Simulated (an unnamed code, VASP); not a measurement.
# ZnS: VASP beside the unnamed code

Wanted: the spread between two codes on one cell, functional and k mesh. The cell is taken from a series of runs on this material, whose earlier steps may have relaxed, scaled, displaced or heated it; both programs get it as it stands.

Calculated with the unnamed code; plane waves, with VASP 6.6.1 beside it; PBE.

### Step 1. Set-up

Symmetry: I-4m2, No. 119, tetragonal system. The conventional cell has a = 3.878 Å, b = 3.878 Å, c = 5.335 Å, α = 90.00°, β = 90.00°, γ = 90.00°. S has 4 Zn at 2.35 Å nearest. Zn has 4 S at 2.35 Å nearest. Farther neighbours and most contacts between anions are not listed.

### Step 2. The unnamed code: zone-centre phonons, PBE

The unnamed code runs on its PAW soft_1 files.

Second derivatives magnify differences that forces hide, and they need a tight electronic threshold.

input.yaml

```yaml
crystal:
  lattice:
    - [0.0, 2.7420535377, 2.6673942382]
    - [2.7420535377, 0.0, 2.6673942382]
    - [2.7420535377, 2.7420535377, 0.0]
  atoms:
    - { symbol: S, position: [0.0, 0.0, 0.0] }
    - { symbol: Zn, position: [0.75, 0.75, 0.75] }
kpoints:
  mp_grid: { grid: [12, 12, 12] }
hamiltonian:
  xc: pbe
  pseudopotentials: { kind: paw, paw: { folder: soft_1 } }
scf:
  occupations: { method: fixed }
output:
  eigenvalues: true
phonons:
  method: dfpt
  dielectric: true
  rigid_motions: translations
```

Run with:

```console
dft run input.yaml --threads 4 --pin off --max-ram 10240MiB --backend cpu --events-out ev --progress --plain --runs-dir out
```

Numbers of over 12 decimals in the logs are rounded to 6 here.

Log:

```text
Engine: dft, x86_64-unknown-linux-gnu
Pseudopotentials: kind: paw
Pseudopotential: S, paw, valence charge 6, recommended cutoff 420 eV (normal), soft_1/S.paw
Pseudopotential: Zn, paw, valence charge 12, recommended cutoff 420 eV (normal), soft_1/Zn.paw
Functional definition: PBE
  parameter kappa = 0.804
  parameter beta = 0.066725
  exchange = pbe_x(kappa = kappa, mu = beta*pi^2/3)
  correlation = pbe_c(beta = beta)
Crystal: 2 atoms, lattice volume = 40.112 Å³
Basis set: ecut = 420 eV, 781 PW (Γ), exchange–correlation on 54×54×54 points (8 copies of the dense FFT grid, shifted against one another)
Bands: 13, of which v1, the nominal top of the filled ones, is band 9 counted from 1 (8 counted from 0)
Symmetry: 8 space group operations
k-points: 868 of 1728 (irreducible under 1 space group operation, time reversal used)
Non-local potential: S, projectors of the file, l = 0: 2, l = 1: 2, l = 2: 1
Non-local potential: Zn, projectors of the file, l = 0: 2, l = 1: 2, l = 2: 3, l = 3: 1
PAW form: soft (Blöchl's): semilocal exchange-correlation on the pseudo side does not see the compensation charge
PAW one-centre angular grid: S, 110 points (default); XC on 64 Gauss nodes
PAW one-centre angular grid: Zn, 590 points (default); XC on 64 Gauss nodes
Initial density: superposition of atomic densities (chi_scale 0.1, normalization cell, long waves kept (reshape's long-wave potential 0.00 eV rms))
Initial wavefunctions: pseudopotential atomic-orbital guess
Functional: x = pbe(κ = 0.804, μ = 0.219515), c = pbe(β = 0.066725)
SCF iter   1: F=—  HF=-4222.826999 eV  |F-HF|=—  |Δ(HF+E_count)|=         —  Δρ=4.12e-2  dr2=4.12e-1  ethr=3.10e-3  ⟨swp⟩=5.1  Hψ=67474  notcnv=0  defer=1676
preconditioner: auto → none  [insulator: Δε(μ)=2.174 eV  Ē_g=12.476 eV  n_scr=14 (ndim 8)  ℏωp=24.9 eV  f_vac=0.000  ε∞_Penn≈5.0]
SCF iter   2: F=—  HF=-4222.744777 eV  |F-HF|=—  |Δ(HF+E_count)|=   8.22e-2  Δρ=1.43e-2  dr2=4.58e-2  ethr=2.29e-3  ⟨swp⟩=2.0  Hψ=26944  notcnv=0  defer=1694
SCF iter   3: F=—  HF=-4222.736730 eV  |F-HF|=—  |Δ(HF+E_count)|=   8.05e-3  Δρ=1.04e-2  dr2=2.11e-2  ethr=2.55e-4  ⟨swp⟩=2.0  Hψ=19970  notcnv=0  defer=1730
SCF iter   4: F=—  HF=-4222.733407 eV  |F-HF|=—  |Δ(HF+E_count)|=   3.32e-3  Δρ=2.41e-3  dr2=1.72e-3  ethr=1.17e-4  ⟨swp⟩=2.0  Hψ=26910  notcnv=0  defer=1734
SCF iter   5: F=—  HF=-4222.733338 eV  |F-HF|=—  |Δ(HF+E_count)|=   6.88e-5  Δρ=6.25e-4  dr2=8.87e-5  ethr=9.53e-6  ⟨swp⟩=2.2  Hψ=18890  notcnv=0  defer=1735
SCF iter   6: F=—  HF=-4222.733376 eV  |F-HF|=—  |Δ(HF+E_count)|=   3.84e-5  Δρ=9.36e-5  dr2=1.62e-6  ethr=4.93e-7  ⟨swp⟩=2.7  Hψ=19728  notcnv=0  defer=1020
SCF iter   7: F=—  HF=-4222.733377 eV  |F-HF|=—  |Δ(HF+E_count)|=   4.71e-7  Δρ=1.15e-5  dr2=3.55e-8  ethr=9.01e-9  ⟨swp⟩=2.0  Hψ=17697  notcnv=0
SCF iter   8: F=—  HF=-4222.733377 eV  |F-HF|=—  |Δ(HF+E_count)|=   9.76e-9  Δρ=8.90e-7  dr2=2.86e-10  ethr=1.97e-10  ⟨swp⟩=2.0  Hψ=18329  notcnv=0
SCF iter   9: F=-4222.733377 eV  HF=-4222.733377 eV  |F-HF|=4.27e-11  |Δ(HF+E_count)|=  1.04e-10  Δρ=3.14e-7  dr2=1.70e-11  ethr=1.00e-12  ⟨swp⟩=9.1  Hψ=84552  notcnv=0
SCF 1 converged in 9 iterations: F = -4222.733377 eV  dr2 = 1.70e-11
  greatest PAW one-centre occupation: 0.984 electrons in one spin orbital (limit 2), on the Zn atom at site 1 (counted from 0), in its partial waves of l = 2
NSCF: frozen V_eff on 3 k-points
DFPT response loops at Γ: preconditioner auto → none (the input reference at scf.mixing.eps_inf says where Resta's filter doesn't serve); β = 0.50; Broyden in place of MSR1
── the response to a field inside a basis, on 12×12×12 k-points: an SCF that follows is theirs, and a resumed run solves both again ──
Bands: 10, of which v1, the nominal top of the filled ones, is band 9 counted from 1 (8 counted from 0)
k-points: 468 of 1728 (irreducible under 2 space group operations, time reversal used)
Initial density: handed on by an earlier stage of this run
Initial wavefunctions: pseudopotential atomic-orbital guess (no wavefunctions were taken with the density)
Eigensolver: Dense (468 Hₖ)
SCF iter   1: F=—  HF=-4222.733855 eV  |F-HF|=—  |Δ(HF+E_count)|=         —  Δρ=3.61e-4  dr2=1.90e-5  ethr=1.00e-1
preconditioner: auto → none  [insulator: Δε(μ)=2.154 eV  Ē_g=9.791 eV  n_scr=14 (ndim 8)  ℏωp=24.9 eV  f_vac=0.027  ε∞_Penn≈7.5]
SCF iter   2: F=—  HF=-4222.733850 eV  |F-HF|=—  |Δ(HF+E_count)|=   4.51e-6  Δρ=4.05e-4  dr2=2.83e-5  ethr=1.06e-7
SCF iter   3: F=—  HF=-4222.733866 eV  |F-HF|=—  |Δ(HF+E_count)|=   1.54e-5  Δρ=3.75e-4  dr2=3.32e-5  ethr=1.06e-7
SCF iter   4: F=-4222.733849 eV  HF=-4222.733849 eV  |F-HF|=1.79e-8  |Δ(HF+E_count)|=   1.63e-5  Δρ=1.70e-5  dr2=5.82e-8  ethr=1.06e-7
SCF 1 converged in 4 iterations: F = -4222.733849 eV  dr2 = 5.82e-8
  greatest PAW one-centre occupation: 0.983 electrons in one spin orbital (limit 2), on the Zn atom at site 1 (counted from 0), in its partial waves of l = 2
DFPT response loops at Γ: mixed as the last ones told, above
SCF converged after 9 iterations
Free energy (F): -4222.733377 eV
Harris-Foulkes:  -4222.733377 eV  (|F-HF|=4.27e-11)
Internal energy: -4222.733377 eV  (E = F + TS)
E sigma→0 (E₀):  -4222.733377 eV
Fermi energy:    5.617503 eV
--- Per-component energies (eV) ---
  E_band       = 1.945900
  E_kinetic    = 252.753069
  E_local      = -2277.948905  (includes V_loc(G=0)·N_el)
  E_nonlocal   = 854.845246
  E_hartree    = 867.916851
  E_xc         = -167.167193
  E_vxc        = -133.479385  (∫ρ·V_xc dr)
  E_paw        = -2506.526450  (= ΣΔE_a)
  E_vpaw       = -430.057351  (= ΣTr[D̂ρ^β])
  E_aug_tail   = -0.000255  (compensation charges beyond the density's cutoff)
  E_ewald      = -1246.605740
  E_smearing   = -0.000000  (= −TS)
  E_closure    = 0.000000  (closes the sum)
  Σ components = -4222.733377   (vs F -4222.733377, Δ=0.00e0)
--- Band table (eV; the first three rows and the last of 868) ---
  k-point 0: bands = [... 5 lower, -0.2331, 5.5266, 5.5266, 5.6175, 7.5888, 11.9431, 11.9431, 11.9441]
  k-point 1: bands = [... 5 lower, -0.2343, 4.9702, 5.4567, 5.5264, 8.0577, 11.8578, 12.0575, 12.0710]
  k-point 2: bands = [... 5 lower, -0.2362, 3.8927, 5.2761, 5.3611, 8.7050, 11.8876, 12.3126, 12.3678]
  k-point 867: bands = [... 5 lower, -0.0394, 0.3760, 4.6425, 4.7867, 8.8164, 12.3520, 12.5963, 14.3620]
--- Phonons (Γ-DFPT): 4 representative perturbations + reference, on 868 of 1728 k-points (Σ response iterations 12) ---
  k mesh reduced under 1 symmetry operation, with k and −k counted as one. Each operation leaves every solved perturbation unchanged. A smaller set is not considered because the run solves the response to a homogeneous field
  ASR residual: 2.602e-4 → 0.000e0 eV/Å²; symmetrization residual: 7.624e-6 eV/Å²
  ASR residual per site (eV/Å²): 4.36e-5 2.60e-4
  Γ frequencies (cm⁻¹): 0.00 0.00 0.00 260.48 263.35 263.35
  ε∞ (high-frequency dielectric tensor):
        5.973220     0.000000     0.000000
        0.000000     5.973220     0.000000
        0.000000     0.000000     5.865971
  ε⁰ (static dielectric tensor: ions relaxed, cell fixed):
        9.381188     0.000000     0.000000
        0.000000     9.381188     0.000000
        0.000000     0.000000     9.106745
  ε⁰ − ε∞ (ionic part):
        3.407968     0.000000    -0.000000
        0.000000     3.407968     0.000000
       -0.000000     0.000000     3.240774
  softest optical mode at Γ: 260.48 cm⁻¹; the repairs (sum rule, projections) moved no ω² at Γ by more than (1.21 cm⁻¹)²
  Born effective charges Z* (e; rows j = field, columns β = displacement):
    site 0:
        -2.03580    0.00000   -0.00000
         0.00000   -2.03580   -0.00000
         0.00000   -0.00000   -1.96361
    site 1:
         2.03580    0.00000    0.00000
         0.00000    2.03580    0.00000
        -0.00000    0.00000    1.96361
  Z* charge neutrality: 4.481e-4 e pre-enforcement
  solved inside a basis spanned on kpoints, on 12×12×12 k-points, its susceptibility summed on 16×16×16: ε∞ is read to err by 1.5e-2, Z* by 1.3e-2 e (field_mesh: kpoints solves on kpoints); Z* is corrected for what the basis lacks
  optical modes at Γ without the LO–TO term, one row a degenerate level:
      ω (cm⁻¹)  modes    IR ((D/Å)²/amu)
        260.48      1             4.1352
        263.35      2             8.8898
  optical modes at Γ + LO–TO along q̂ = [1.0000, 0.0000, 0.0000]:
      ω (cm⁻¹)  modes    IR ((D/Å)²/amu)
        260.48      1             4.1352
        263.35      1             4.4449
        330.03      1             4.4449
  optical modes at Γ + LO–TO along q̂ = [0.0000, 1.0000, 0.0000]:
      ω (cm⁻¹)  modes    IR ((D/Å)²/amu)
        260.48      1             4.1352
        263.35      1             4.4449
        330.03      1             4.4449
  optical modes at Γ + LO–TO along q̂ = [0.0000, 0.0000, 1.0000]:
      ω (cm⁻¹)  modes    IR ((D/Å)²/amu)
        263.35      2             8.8898
        324.55      1             4.1352
```

Wall time 2 min (4 threads of Intel Xeon Platinum 8259CL at 2.50GHz (Skylake/Cascade Lake), shared host); peak memory 1.9 GiB.

(Continued in part 2 of 2.)

[Lines on the potential files, build, host, timing and source positions are cut from VASP's logs without a mark.]

[Logs are printed without paths, hosts, clocks, repeated set-up lines and the standing remarks that a program may print on its own settings, such as how far it seeks lower states.]

[Hosts, paths, dates, database ids (printed as entryN), source tags and the programs' standing remarks are cut or masked in the printed files.]

[VASP runs that did not converge can be left out without a line of their own.]
